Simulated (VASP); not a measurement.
# AlRh (Pm-3m) in VASP: notebook

AlRh is run at these levels: PBEsol; tasks: single point, relaxation of cell and atoms.

All numbers are computed with VASP 6.6.1; they aren't measurements. Logs are shortened: lines on timing, memory, paths and dates and some standing lists are left out, and cuts for length are marked.

## Step 1: The cell of the first run

Symmetry: Pm-3m, No. 221, cubic system. The conventional cell has a = 2.972 Å, b = 2.972 Å, c = 2.972 Å, α = 90.00°, β = 90.00°, γ = 90.00°. Within 3.4 Å of Al (site symmetry m-3m) lie 8 Rh at 2.57 Å and 6 Al at 2.97 Å. Rh (site symmetry m-3m) has 8 Al at 2.57 Å and 6 Rh at 2.97 Å within 3.4 Å.

## Step 2: Single point, PBEsol

INCAR

```
SYSTEM = AlRh
ALGO = Normal ; EDIFF = 1E-7
ENCUT = 520 ; GGA = PS
ISIF = 2 ; ISMEAR = 0
LASPH = .TRUE. ; LCHARG = .FALSE.
LREAL = .FALSE. ; LWAVE = .FALSE.
NBANDS = 16 ; NELM = 100
PREC = Accurate ; SIGMA = 0.05
```

KPOINTS

```
k-points
0
G
  9 9 9
  0 0 0
```

POSCAR

```
AlRh
1.0
    2.9721557804      0.0000000000      0.0000000000
    0.0000000000      2.9721557804      0.0000000000
    0.0000000000      0.0000000000      2.9721557804
Al Rh
1 1
Direct
    0.0000000000      0.0000000000      0.0000000000
    0.5000000000      0.5000000000      0.5000000000
```

Potentials or basis: VASP PAW PBE potentials, release 64 (Al, Rh_pv).

The run is started by

```sh
$ cat potpaw_PBE.64/Al/POTCAR potpaw_PBE.64/Rh_pv/POTCAR > POTCAR
$ mpirun -np 1 vasp_std > vasp.out
```

OUTCAR:

```text
SYSTEM = AlRh
   EDIFF = 1E-7
   ENCUT = 520
   GGA = PS
   ISIF = 2
   ISMEAR = 0
   LASPH = .TRUE.
   LREAL = .FALSE.
   NELM = 100
   PREC = Accurate

 ion  position               nearest neighbor table
   1  0.000  0.000  0.000-   2 2.57   2 2.57   2 2.57   2 2.57   2 2.57   2 2.57   2 2.57   2 2.57

   2  0.500  0.500  0.500-   1 2.57   1 2.57   1 2.57   1 2.57   1 2.57   1 2.57   1 2.57   1 2.57

  LATTYP: Found a simple cubic cell.
 ALAT       =     2.9721557804

  Lattice vectors:

 A1 = (   2.9721557804,   0.0000000000,   0.0000000000)
 A2 = (   0.0000000000,   2.9721557804,   0.0000000000)
 A3 = (   0.0000000000,   0.0000000000,   2.9721557804)

Analysis of symmetry for initial positions (statically):
=====================================================================
 Subroutine PRICEL returns:
 Original cell was already a primitive cell.

 Routine SETGRP: Setting up the symmetry group for a
 simple cubic supercell.

 Subroutine GETGRP returns: Found 48 space group operations
 (whereof 48 operations were pure point group operations)
 out of a pool of 48 trial point group operations.

The static configuration has the point symmetry O_h .

Analysis of symmetry for dynamics (positions and initial velocities):
=====================================================================
 Subroutine PRICEL returns:
 Original cell was already a primitive cell.

 Routine SETGRP: Setting up the symmetry group for a
 simple cubic supercell.

 Subroutine GETGRP returns: Found 48 space group operations
 (whereof 48 operations were pure point group operations)
 out of a pool of 48 trial point group operations.

The dynamic configuration has the point symmetry O_h .

 Subroutine INISYM returns: Found 48 space group operations
 (whereof 48 operations are pure point group operations),
 and found     1 'primitive' translations

----------------------------------------------------------------------------------------

                                     Primitive cell

  volume of cell :      26.2552

  direct lattice vectors                    reciprocal lattice vectors
     2.972155780  0.000000000  0.000000000     0.336456119  0.000000000  0.000000000
     0.000000000  2.972155780  0.000000000     0.000000000  0.336456119  0.000000000
     0.000000000  0.000000000  2.972155780     0.000000000  0.000000000  0.336456119

  length of vectors
     2.972155780  2.972155780  2.972155780     0.336456119  0.336456119  0.336456119

  position of ions in fractional coordinates (direct lattice)
     0.000000000  0.000000000  0.000000000
     0.500000000  0.500000000  0.500000000

  ion indices of the primitive-cell ions
   primitive index   ion index
                 1           1
                 2           2

----------------------------------------------------------------------------------------

 KPOINTS: k-points

Automatic generation of k-mesh.
 Grid dimensions read from file:
 generate k-points for:    9    9    9

 Generating k-lattice:

  Cartesian coordinates                     Fractional coordinates (reciprocal lattice)
     0.037384013  0.000000000  0.000000000     0.111111111  0.000000000  0.000000000
     0.000000000  0.037384013  0.000000000     0.000000000  0.111111111  0.000000000
     0.000000000  0.000000000  0.037384013     0.000000000  0.000000000  0.111111111

  Length of vectors
     0.037384013  0.037384013  0.037384013

  Shift w.r.t. Gamma in fractional coordinates (k-lattice)
     0.000000000  0.000000000  0.000000000

 Subroutine IBZKPT returns following result:
 ===========================================

 Found     35 irreducible k-points:

 Following reciprocal coordinates:
            Coordinates               Weight
  0.000000  0.000000  0.000000      1.000000
  0.111111  0.000000  0.000000      6.000000
  0.222222  0.000000  0.000000      6.000000
  0.333333  0.000000  0.000000      6.000000
  0.444444  0.000000  0.000000      6.000000
  0.111111  0.111111  0.000000     12.000000
[... 16 lines left out ...]
  0.333333  0.333333  0.111111     24.000000
  0.444444  0.333333  0.111111     48.000000
 [... further k-points ...]
   k-points           NKPTS =     35   k-points in BZ     NKDIM =     35   number of bands    NBANDS=     16
   number of dos      NEDOS =    301   number of ions     NIONS =      2
   total plane-waves  NPLWV =  13824
   dimension x,y,z NGX =    24 NGY =   24 NGZ =   24
   dimension x,y,z NGXF=    48 NGYF=   48 NGZF=   48
   ions per type =               1   1
   NGX,Y,Z   is equivalent  to a cutoff of  13.42, 13.42, 13.42 a.u.
   NGXF,Y,Z  is equivalent  to a cutoff of  26.85, 26.85, 26.85 a.u.
 SYSTEM =  AlRh
   PREC   = accura    normal or accurate (medium, high low for compatibility)
   ISTART =      0    job   : 0-new  1-cont  2-samecut
   ICHARG =      2    charge: 1-file 2-atom 10-const
   ISPIN  =      1    spin polarized calculation?
   LNONCOLLINEAR =      F non collinear calculations
   LSORBIT =      F    spin-orbit coupling
   LASPH  =      T    aspherical Exc in radial PAW
   ENCUT  =  520.0 eV  38.22 Ry    6.18 a.u.   5.53  5.53  5.53*2*pi/ulx,y,z
   NELM   =    100;   NELMIN=  2; NELMDL= -5     # of ELM steps
   EDIFF  = 0.1E-06   stopping-criterion for ELM
   LREAL  =      F    real-space projection
   EDIFFG = 0.1E-05   stopping-criterion for IOM
   NSW    =      0    number of steps for IOM
   IBRION =     -1    ionic relax: 0-MD 1-quasi-New 2-CG
   NFREE  =      0    steps in history (QN), initial steepest desc. (CG)
   ISIF   =      2    stress and relaxation
   ISYM   =      2    0-nonsym 1-usesym 2-fastsym
   POTIM  = 0.5000    time-step for ionic-motion
   TEBEG  =    0.0;   TEEND  =   0.0 temperature during run
   PSTRESS=    0.0 pullay stress
   NELECT =      18.0000    total number of electrons
   NUPDOWN=      -1.0000    fix difference up-down
   EMIN   =  10.00;   EMAX   =-10.00  energy-range for DOS
   EFERMI =   0.00;   METHOD = LEGACY
   ISMEAR =     0;   SIGMA  =   0.05  broadening in eV -4-tet -1-fermi 0-gaus
   EFERMI_NEDOS =   21; number of points for ismear=-14 and -15
   IALGO  =     38    algorithm
   IMIX   =      4    mixing-type and parameters
     AMIX     =   0.40;   BMIX     =  1.00
     AMIX_MAG =   1.60;   BMIX_MAG =  1.00
  volume/ion in A,a.u.               =      13.13        88.59
  Fermi-wavevector in a.u.,A,eV,Ry     =   1.443535  2.727886 28.351744  2.083794
  Thomas-Fermi vector in A             =   2.561932
   LORBIT       =      0    0 simple, 1 ext, 2 COOP (PROOUT), +10 PAW based schemes
   GGA     = PS    functional components
   LHFCALC =     F    Hartree Fock is set to
   AEXX    =    0.0000 exact exchange contribution
   IVDW    =     0    specifies the selected vdW correction
   LEPSILON=     F    determine dielectric tensor
   LRPA    =     F    only Hartree local field effects (RPA)
 non-spin polarized calculation
 Gauss-broadening in eV      SIGMA  =   0.05
  energy-cutoff  :      520.00
  volume of cell :       26.26
 maximum number of plane-waves:       739
 NGX is ok and might be reduce to    24
   NGX = 11   NGY = 11   NGZ = 11

 number of electron      17.9999997 magnetization

 Free energy of the ion-electron system (eV)
  ---------------------------------------------------
  ext. energy  EPLUGINS =         0.00000000
  ---------------------------------------------------
  free energy    TOTEN  =       -14.41552172 eV

  energy without entropy =      -14.41494008  energy(sigma->0) =      -14.41523090

 E-fermi :  11.5259     XC(G=0): -12.7942

 val. band max:       11.4916715191   @ k =   0.4444   0.4444   0.1111
 cond. band min:      11.7442019428   @ k =   0.4444   0.3333   0.0000
 fundamental gap:      0.2525304237
 Fermi energy:        11.5258751015

 k-point     1 :       0.0000    0.0000    0.0000
  band No.  band energies     occupation
      1     -35.0693      2.00000
      2     -35.0693      2.00000
      3     -35.0693      2.00000
      4       0.7319      2.00000
      5       6.6042      2.00000
      6       6.6042      2.00000
[... 8 lines left out ...]
     15      25.5668      0.00000
     16      30.9366      0.00000

 k-point     2 :       0.1111    0.0000    0.0000
  band No.  band energies     occupation
      1     -35.0873      2.00000
      2     -35.0678      2.00000
      3     -35.0678      2.00000
      4       0.9666      2.00000
      5       6.6776      2.00000
      6       6.6814      2.00000
[... 8 lines left out ...]
     15      26.3496      0.00000
     16      29.7181      0.00000

 k-point     3 :       0.2222    0.0000    0.0000
  band No.  band energies     occupation
      1     -35.1326      2.00000
      2     -35.0640      2.00000
      3     -35.0640      2.00000
      4       1.6473      2.00000
      5       6.7703      2.00000
      6       6.8723      2.00000
[... 8 lines left out ...]
     15      27.6163      0.00000
     16      27.6163      0.00000

 k-point     4 :       0.3333    0.0000    0.0000
  band No.  band energies     occupation
      1     -35.1839      2.00000
      2     -35.0597      2.00000
      3     -35.0597      2.00000
      4       2.7044      2.00000
      5       6.4477      2.00000
      6       7.1117      2.00000
[... 8 lines left out ...]
     15      25.4835      0.00000
     16      25.4835      0.00000
[... 324 lines left out ...]
 k-point    22 :       0.4444    0.2222    0.1111
  band No.  band energies     occupation
      1     -35.2077      2.00000
      2     -35.1164      2.00000
      3     -35.0688      2.00000
      4       4.5418      2.00000
      5       5.9148      2.00000
      6       7.6651      2.00000
[... 8 lines left out ...]
     15      24.6424      0.00000
     16      26.7607      0.00000

 k-point    23 :       0.3333    0.3333    0.1111
  band No.  band energies     occupation
      1     -35.1705      2.00000
      2     -35.1683      2.00000
      3     -35.0672      2.00000
      4       4.1729      2.00000
      5       6.5863      2.00000
      6       7.7226      2.00000
[... 8 lines left out ...]
     15      24.9640      0.00000
     16      25.2748      0.00000

 k-point    24 :       0.4444    0.3333    0.1111
  band No.  band energies     occupation
      1     -35.2017      2.00000
      2     -35.1657      2.00000
      3     -35.0643      2.00000
      4       4.5991      2.00000
      5       6.5248      2.00000
      6       7.6877      2.00000
[... 8 lines left out ...]
     15      24.2744      0.00000
     16      26.7531      0.00000

 [... further k-points ...]
[... 5 lines left out ...]
  --------------------------------------------------------------------------------------
  -------------------------------------------------------------------------------------
  Total       -0.0076698     -0.0076698     -0.0076698      0.0000000     -0.0000000      0.0000000
  in kB       -0.4680354     -0.4680354     -0.4680354      0.0000000     -0.0000000      0.0000000
  external PRESSURE =      -0.4680354 kB  Pullay stress =       0.0000000 kB

 VOLUME and BASIS-vectors are now :
 -----------------------------------------------------------------------------
  energy-cutoff  :      520.00
  volume of cell :       26.26
      direct lattice vectors                 reciprocal lattice vectors
     2.972155780  0.000000000  0.000000000     0.336456119  0.000000000  0.000000000
     0.000000000  2.972155780  0.000000000     0.000000000  0.336456119  0.000000000
     0.000000000  0.000000000  2.972155780     0.000000000  0.000000000  0.336456119

 POSITION                                       TOTAL-FORCE (eV/Angst)
 -----------------------------------------------------------------------------------
      0.00000      0.00000      0.00000         0.000000      0.000000      0.000000
      1.48608      1.48608      1.48608         0.000000      0.000000      0.000000
 -----------------------------------------------------------------------------------
    total drift:                                0.000000     -0.000000     -0.000000

  FREE ENERGIE OF THE ION-ELECTRON SYSTEM (eV)
  ---------------------------------------------------
  free  energy   TOTEN  =       -14.4155217176 eV

  energy  without entropy=      -14.4149400793  energy(sigma->0) =      -14.41523090
```

Run time: 4.6 s. Hardware: 1 thread of Intel Xeon 6975P-C, shared host; peak memory 0.14 GiB.

What came out:

- Free energy: -14.4155 eV
- Pressure: 0.0 GPa
- Band gap on the k mesh: zero (band 9 reaches 13.29 eV, above the bottom of band 10 at 11.31 eV)

Caveat: the PAW data sets were made with another functional, which shifts forces and pressure a little.

## Step 3: Relaxation of cell and atoms, PBEsol

This run uses another cell than the first one, of 13.20 Å³/atom, 1.005 times its volume.

INCAR

```
SYSTEM = AlRh
PREC = Accurate
ENCUT = 600
EDIFF = 1E-6
ISMEAR = 0
SIGMA = 0.05
LREAL = .FALSE.
LASPH = .TRUE.
NELM = 60
ALGO = Normal
ISIF = 3
LWAVE = .FALSE.
LCHARG = .FALSE.
GGA = PS
IBRION = 2
NSW = 80
EDIFFG = -0.01
```

KPOINTS

```
Automatic mesh
0
G
  9 9 9
  0 0 0
```

POSCAR

```
AlRh
1.0
    2.9773220000      0.0000000000      0.0000000000
    0.0000000000      2.9773220000      0.0000000000
    0.0000000000      0.0000000000      2.9773220000
Al Rh
1 1
Direct
    0.0000000000      0.0000000000      0.0000000000
    0.5000000000      0.5000000000      0.5000000000
```

Potentials or basis: VASP PAW PBE potentials, release 64 (Al, Rh_pv).

The run is started by

```sh
$ cat potpaw_PBE.64/Al/POTCAR potpaw_PBE.64/Rh_pv/POTCAR > POTCAR
$ mpirun -np 1 vasp_std > vasp.out
```

OUTCAR:

```text
SYSTEM = AlRh
   PREC = Accurate
   ENCUT = 600
   EDIFF = 1E-6
   ISMEAR = 0
   LREAL = .FALSE.
   LASPH = .TRUE.
   NELM = 60
   ISIF = 3
   GGA = PS
   IBRION = 2
   NSW = 80
   EDIFFG = -0.01

 ion  position               nearest neighbor table
   1  0.000  0.000  0.000-   2 2.58   2 2.58   2 2.58   2 2.58   2 2.58   2 2.58   2 2.58   2 2.58

   2  0.500  0.500  0.500-   1 2.58   1 2.58   1 2.58   1 2.58   1 2.58   1 2.58   1 2.58   1 2.58

  LATTYP: Found a simple cubic cell.
 ALAT       =     2.9773220000

  Lattice vectors:

 A1 = (   2.9773220000,   0.0000000000,   0.0000000000)
 A2 = (   0.0000000000,   2.9773220000,   0.0000000000)
 A3 = (   0.0000000000,   0.0000000000,   2.9773220000)

Analysis of symmetry for initial positions (statically):
=====================================================================
[... 261 lines left out ...]
 Fermi energy:        11.5335533956

 k-point     1 :       0.0000    0.0000    0.0000
  band No.  band energies     occupation
      1     -35.0630      2.00000
      2     -35.0630      2.00000
      3     -35.0630      2.00000
      4       0.7360      2.00000
      5       6.6083      2.00000
      6       6.6083      2.00000
      7       9.9249      2.00000
      8       9.9249      2.00000
      9       9.9249      2.00000
     10      16.7022      0.00000
     11      16.7022      0.00000
     12      16.7022      0.00000
     13      21.2566      0.00000
[... 354 lines left out ...]
  band No.  band energies     occupation
      1     -35.1957      2.00000
      2     -35.1596      2.00000
      3     -35.0579      2.00000
      4       4.6036      2.00000
      5       6.5297      2.00000
      6       7.6930      2.00000
      7       8.1613      2.00000
      8       9.2052      2.00000
      9       9.7554      2.00000
     10      11.9764      0.00000
     11      16.1018      0.00000
     12      17.3461      0.00000
     13      20.1815      0.00000

 [... further k-points ...]
[... 5 lines left out ...]
  --------------------------------------------------------------------------------------
  -------------------------------------------------------------------------------------
  Total        0.0069600      0.0069600      0.0069600      0.0000000      0.0000000     -0.0000000
  in kB        0.4249392      0.4249392      0.4249392      0.0000000      0.0000000     -0.0000000
  external PRESSURE =       0.4249392 kB  Pullay stress =       0.0000000 kB
[... 17 lines left out ...]
  FREE ENERGIE OF THE ION-ELECTRON SYSTEM (eV)
  ---------------------------------------------------
  free  energy   TOTEN  =       -14.4158013119 eV

  energy  without entropy=      -14.4152196736  energy(sigma->0) =      -14.41551049

 reached required accuracy - stopping structural energy minimisation
```

OSZICAR:

```text
N       E                     dE             d eps       ncg     rms          rms(c)
DAV:   1     0.136858592035E+03    0.13686E+03   -0.11754E+04   918   0.155E+03
[... 21 lines left out ...]
       N       E                     dE             d eps       ncg     rms          rms(c)
DAV:   1    -0.144494809136E+02   -0.34999E-01   -0.43098E-01   920   0.941E+00    0.144E+00
DAV:   2    -0.144211947026E+02    0.28286E-01   -0.20411E-01   930   0.558E+00    0.578E-01
DAV:   3    -0.144159920853E+02    0.52026E-02   -0.15403E-02   935   0.155E+00    0.117E-01
DAV:   4    -0.144158006031E+02    0.19148E-03   -0.75468E-04   935   0.202E-01    0.245E-02
DAV:   5    -0.144158008834E+02   -0.28024E-06   -0.25108E-05  1025   0.547E-02    0.152E-02
DAV:   6    -0.144158013119E+02   -0.42853E-06   -0.26657E-06   959   0.207E-02
   3 F= -.14415801E+02 E0= -.14415510E+02  d E =-.573849E-03
```

Run time: 8.2 s. Hardware: 1 thread of Intel Xeon 6975P-C, shared host; peak memory 0.15 GiB.

Results:

| Quantity | Value |
| --- | --- |
| Free energy | -14.4158 eV |
| Relaxed volume | 13.12 Å³/atom |
| Relaxed cell | a = 2.972 Å, b = 2.972 Å, c = 2.972 Å, α = 90.00°, β = 90.00°, γ = 90.00° |
| Space group after relaxing (to 0.05 Å) | Pm-3m (No. 221) |
| Energy gained by relaxing | 0.3 meV/atom |
| Ionic steps | 3 |
| Pressure after relaxing | 0.0 GPa |
| Band gap on the k mesh | zero (band 9 reaches 13.30 eV, above the bottom of band 10 at 11.31 eV) |

The path:
```
step  energy change (eV)  largest force (eV/Å)  pressure (GPa)  volume (Å³)
   1              0.0000                0.0000           -1.20        26.39
   2              0.0007                0.0000            1.87        26.02
   3             -0.0006                0.0000            0.04        26.24
```

Final structure:
```xyz
2
Lattice="2.9717 0.0000 0.0000 0.0000 2.9717 0.0000 0.0000 0.0000 2.9717" Properties=species:S:1:pos:R:3 pbc="T T T"
Al    0.0000    0.0000    0.0000
Rh    1.4858    1.4858    1.4858
```

Caveat: the PAW data sets were made with another functional, which shifts forces and pressure a little.
